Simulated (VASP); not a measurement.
# BaF2 (Frankdicksonite): what each functional gives for the gap, part 3 of 3

How does the band gap of BaF2 (Frankdicksonite) depend on the functional? The starting structure is a measured crystal structure from the Crystallography Open Database. Cell and atoms stay as given. Meshes and data sets differ where the inputs say so.

VASP 6.6.1.

Results so far: LDA 6.389 eV; PBE 6.762 eV; r2SCAN 7.329 eV; LDA + spin-orbit coupling 6.371 eV; r2SCAN + spin-orbit coupling 7.311 eV.

## (9) Bands with HSE06

Level of this step: HSE06; plane waves and PAW (Ba_sv, F) (VASP).

HSE06 mixes in a quarter of exact exchange at short range, at far higher cost; in semiconductors this cures much of the gap error, while metals seldom gain. This run uses a 4×4×4 mesh. Its starting orbitals come from a semilocal run on the same mesh, not shown.

INCAR reads:

```
SYSTEM = BaF2
PREC = Accurate
ENCUT = 460
EDIFF = 1E-06
NELM = 100
ISMEAR = 0
SIGMA = 0.03
LREAL = .FALSE.
ALGO = Normal
LHFCALC = .TRUE.
AEXX = 0.25
GGA = PE
HFSCREEN = 0.2
LASPH = .TRUE.
NBANDS = 18
PRECFOCK = Fast
LORBIT = 11
LWAVE = .FALSE.
LCHARG = .FALSE.
KPAR = 4
```

POSCAR reads:

```
BaF2
1.0
    0.0000000000      3.1000500000      3.1000500000
    3.1000500000      0.0000000000      3.1000500000
    3.1000500000      3.1000500000      0.0000000000
Ba F
1 2
Direct
    0.0000000000      0.0000000000      0.0000000000
    0.7500000000      0.7500000000      0.7500000000
    0.2500000000      0.2500000000      0.2500000000
```

KPOINTS reads:

```
Automatic mesh
0
Gamma
4 4 4
0 0 0
```

KPOINTS_OPT reads:

```
Line mode
10
Line-mode
Reciprocal
  0.00000000   0.00000000   0.00000000 GAMMA
  0.50000000   0.00000000   0.50000000 X

  0.50000000   0.00000000   0.50000000 X
  0.50000000   0.25000000   0.75000000 W

  0.50000000   0.25000000   0.75000000 W
  0.37500000   0.37500000   0.75000000 K

  0.37500000   0.37500000   0.75000000 K
  0.00000000   0.00000000   0.00000000 GAMMA

  0.00000000   0.00000000   0.00000000 GAMMA
  0.50000000   0.50000000   0.50000000 L

  0.50000000   0.50000000   0.50000000 L
  0.62500000   0.25000000   0.62500000 U

  0.62500000   0.25000000   0.62500000 U
  0.50000000   0.25000000   0.75000000 W

  0.50000000   0.25000000   0.75000000 W
  0.50000000   0.50000000   0.50000000 L

  0.50000000   0.50000000   0.50000000 L
  0.37500000   0.37500000   0.75000000 K

  0.62500000   0.25000000   0.62500000 U
  0.50000000   0.00000000   0.50000000 X
```

PAW data sets: Ba_sv and F (PBE family, release 64).

Launch:

```sh
mpirun -np 4 vasp_std
```

Numbers of over 12 decimals in the logs are rounded to 6 here.

Output:

```text
[banner, memory and clock lines left out]
running    4 mpi-ranks, on    1 nodes
[...]
LDA part: xc-table for (Slater+PW92), standard interpolation
 found WAVECAR, reading the header
 POSCAR, INCAR and KPOINTS ok, starting setup
[...]
reading WAVECAR
 the WAVECAR file was read successfully
 initial charge from wavefunction
 entering main loop
       N       E                     dE             d eps       ncg     rms          rms(c)
DAV:   1    -0.204810745808E+02   -0.20481E+02   -0.14190E+00   300   0.925E+00    0.175E+00
DAV:   2    -0.204180859547E+02    0.62989E-01   -0.16714E-01   322   0.361E+00    0.541E-01
DAV:   3    -0.204175001279E+02    0.58583E-03   -0.56050E-02   308   0.172E+00    0.398E-01
DAV:   4    -0.204176196891E+02   -0.11956E-03   -0.14808E-03   324   0.327E-01    0.237E-01
[...]
DAV:  10    -0.204171495020E+02   -0.19252E-05   -0.10177E-06   232   0.114E-02    0.875E-03
DAV:  11    -0.204171507275E+02   -0.12256E-05   -0.49510E-07   220   0.787E-03    0.539E-03
DAV:  12    -0.204171514416E+02   -0.71403E-06   -0.21597E-07   226   0.486E-03
   1 F= -.20417151E+02 E0= -.20417151E+02  d E =-.110511E-35
 Start KPOINTS_OPT (optional k-point list driver)
k-point batch [1-8\100]
       N       E                     dE             ncg
DAV:   1    -0.727590214344E+03   -0.35556E+04      288
DAV:   2    -0.208285365946E+04   -0.13553E+04      346
DAV:   3    -0.218404846234E+04   -0.10119E+03      354
DAV:   4    -0.218619882050E+04   -0.21504E+01      368
DAV:   5    -0.218622578451E+04   -0.26964E-01      380
DAV:   6    -0.218622630084E+04   -0.51633E-03      376
DAV:   7    -0.218622631548E+04   -0.14642E-04      352
DAV:   8    -0.218622631600E+04   -0.51504E-06      272
[...]
k-point batch [97-100\100]
       N       E                     dE             ncg
DAV:   1     0.269034930502E+04   -0.32291E+04      144
DAV:   2     0.197529871529E+04   -0.71505E+03      178
DAV:   3     0.192408513435E+04   -0.51214E+02      182
DAV:   4     0.192299930251E+04   -0.10858E+01      198
DAV:   5     0.192298509890E+04   -0.14204E-01      192
DAV:   6     0.192298491875E+04   -0.18015E-03      216
DAV:   7     0.192298491552E+04   -0.32311E-05      208
DAV:   8     0.192298491547E+04   -0.54317E-07      158
```

It took 18 min on 4 MPI ranks of Intel Xeon Platinum 8488C (Sapphire Rapids), shared host; peak memory 1.2 GiB; 69 min of CPU time.

From OUTCAR (step 9):

```text
 POSITION                                       TOTAL-FORCE (eV/Angst)
 -----------------------------------------------------------------------------------
      0.00000      0.00000      0.00000         0.000000     -0.000000      0.000000
      4.65008      4.65008      4.65008         0.000000      0.000000      0.000000
      1.55002      1.55002      1.55002        -0.000000     -0.000000     -0.000000
 -----------------------------------------------------------------------------------
    total drift:                                0.000000      0.000000      0.000000

  FREE ENERGIE OF THE ION-ELECTRON SYSTEM (eV)
  ---------------------------------------------------
  free  energy   TOTEN  =       -20.4171514416 eV

  energy  without entropy=      -20.4171514416  energy(sigma->0) =      -20.41715144

[... 1 part as in an earlier step ...]

[... 2 further parts left out ...]
[key lines of the parts left out:]
E-fermi :  -3.3776
```

HSE06 gives a least gap of 8.715 eV, and a least direct gap of 8.808 eV. The least gap is +2.326 eV from that of LDA, on another mesh, which alone can move a gap by some hundredths of an eV.

## (10) Bands with PBE0

PBE0 keeps a quarter of exact exchange at all ranges; it tends to overshoot small gaps. This run uses a 4×4×4 mesh. It starts from the orbitals of an earlier run, not shown.

INCAR, as its differences from that of step 9:

```diff
@@ -12,3 +12,2 @@
 GGA = PE
-HFSCREEN = 0.2
 LASPH = .TRUE.
@@ -16,2 +15,3 @@
 PRECFOCK = Fast
+HFRCUT = -1
 LORBIT = 11
```

POSCAR is that of step 9.

KPOINTS is that of step 9.

KPOINTS_OPT is that of step 9.

Launch:

```sh
mpirun -np 4 vasp_std
```

Output:

```text
[banner, memory and clock lines left out]
running    4 mpi-ranks, on    1 nodes
[...]
LDA part: xc-table for (Slater+PW92), standard interpolation
 found WAVECAR, reading the header
 POSCAR, INCAR and KPOINTS ok, starting setup
[...]
HFRCUT set to (new)   9.691905
 reading WAVECAR
 the WAVECAR file was read successfully
 initial charge from wavefunction
 entering main loop
       N       E                     dE             d eps       ncg     rms          rms(c)
DAV:   1    -0.211681552964E+02   -0.21168E+02   -0.13210E+00   300   0.910E+00    0.168E+00
DAV:   2    -0.211168211842E+02    0.51334E-01   -0.14418E-01   332   0.348E+00    0.581E-01
DAV:   3    -0.211136934307E+02    0.31278E-02   -0.62449E-02   310   0.185E+00    0.383E-01
DAV:   4    -0.211146217082E+02   -0.92828E-03   -0.21873E-03   334   0.345E-01    0.254E-01
[...]
DAV:  10    -0.211140603508E+02   -0.20103E-05   -0.10895E-06   230   0.117E-02    0.877E-03
DAV:  11    -0.211140616280E+02   -0.12772E-05   -0.53071E-07   226   0.826E-03    0.534E-03
DAV:  12    -0.211140623571E+02   -0.72910E-06   -0.22252E-07   218   0.499E-03
   1 F= -.21114062E+02 E0= -.21114062E+02  d E =-.231168E-33
 Start KPOINTS_OPT (optional k-point list driver)
k-point batch [1-8\100]
       N       E                     dE             ncg
DAV:   1    -0.783241770460E+03   -0.36112E+04      288
DAV:   2    -0.216029826049E+04   -0.13771E+04      346
DAV:   3    -0.226058717290E+04   -0.10029E+03      354
DAV:   4    -0.226269855597E+04   -0.21114E+01      370
DAV:   5    -0.226272504115E+04   -0.26485E-01      378
DAV:   6    -0.226272554661E+04   -0.50545E-03      376
DAV:   7    -0.226272556085E+04   -0.14246E-04      352
DAV:   8    -0.226272556135E+04   -0.49576E-06      272
[...]
k-point batch [97-100\100]
       N       E                     dE             ncg
DAV:   1     0.266506452671E+04   -0.32544E+04      144
DAV:   2     0.193825849009E+04   -0.72681E+03      170
DAV:   3     0.188594976533E+04   -0.52309E+02      198
DAV:   4     0.188478937030E+04   -0.11604E+01      206
DAV:   5     0.188477512689E+04   -0.14243E-01      200
DAV:   6     0.188477494988E+04   -0.17700E-03      224
DAV:   7     0.188477494728E+04   -0.26052E-05      184
DAV:   8     0.188477494723E+04   -0.52002E-07      158
```

It took 20 min on 4 MPI ranks; peak memory 0.8 GiB; 75 min of CPU time.

From OUTCAR (step 10):

```text
 POSITION                                       TOTAL-FORCE (eV/Angst)
 -----------------------------------------------------------------------------------
      0.00000      0.00000      0.00000         0.000000      0.000000     -0.000000
      4.65008      4.65008      4.65008        -0.000000     -0.000000     -0.000000
      1.55002      1.55002      1.55002         0.000000     -0.000000      0.000000
 -----------------------------------------------------------------------------------
    total drift:                                0.000000      0.000000      0.000000

  FREE ENERGIE OF THE ION-ELECTRON SYSTEM (eV)
  ---------------------------------------------------
  free  energy   TOTEN  =       -21.1140623571 eV

  energy  without entropy=      -21.1140623571  energy(sigma->0) =      -21.11406236

[... 2 parts as in an earlier step ...]

[... 1 further part left out ...]
[key lines of the parts left out:]
E-fermi :  -3.7830
```

PBE0 gives a least gap of 9.457 eV, and a least direct gap of 9.550 eV. The least gap is +3.067 eV from that of LDA, on another mesh, which alone can move a gap by some hundredths of an eV.

## (11) The runs compared

```csv
level,ended,gap (eV),least direct gap (eV),mesh,core minutes
LDA,converged,6.389,6.478,6×6×6,1.4
PBE,converged,6.762,6.842,6×6×6,1.53
r2SCAN,converged,7.329,7.414,6×6×6,4.13
TB-mBJ,not converged,-,-,6×6×6,9.6
LDA + spin-orbit coupling,converged,6.371,6.43,6×6×6,5.0
r2SCAN + spin-orbit coupling,converged,7.311,7.367,6×6×6,16.7
TB-mBJ + spin-orbit coupling,not converged,-,-,6×6×6,36.7
HSE06,converged,8.715,8.808,4×4×4,70.1
PBE0,converged,9.457,9.55,4×4×4,78.8
```

Core minutes are wall time times ranks of the run shown, on a shared host.

## (12) Outcome

- gap, LDA: 6.389 eV
- gap, PBE: 6.762 eV
- gap, r2SCAN: 7.329 eV
- gap, LDA + spin-orbit coupling: 6.371 eV
- gap, r2SCAN + spin-orbit coupling: 7.311 eV
- gap, HSE06: 8.715 eV
- gap, PBE0: 9.457 eV

In words: Without spin-orbit coupling the gap of BaF2 (Frankdicksonite) runs from 6.389 eV (LDA) to 9.457 eV (PBE0). HSE06 gives +1.95 eV from PBE, on another mesh, which alone can move a gap by some hundredths of an eV. Spin-orbit coupling changes the LDA gap by -0.018 eV. Spin-orbit coupling changes the r2SCAN gap by -0.018 eV. These are gaps between Kohn-Sham or generalised Kohn-Sham levels of a static lattice, without excitons or temperature. No result to use came from TB-mBJ and TB-mBJ + spin-orbit coupling. Further runs on this material are not shown.

[Lines on the potential files, build, host, timing and source positions are cut from VASP's logs without a mark.]

[Logs are printed without paths, hosts, clocks, repeated set-up lines and the standing remarks that a program may print on its own settings, such as how far it seeks lower states.]

[Hosts, paths, dates, database ids (printed as entryN), source tags and the programs' standing remarks are cut or masked in the printed files.]
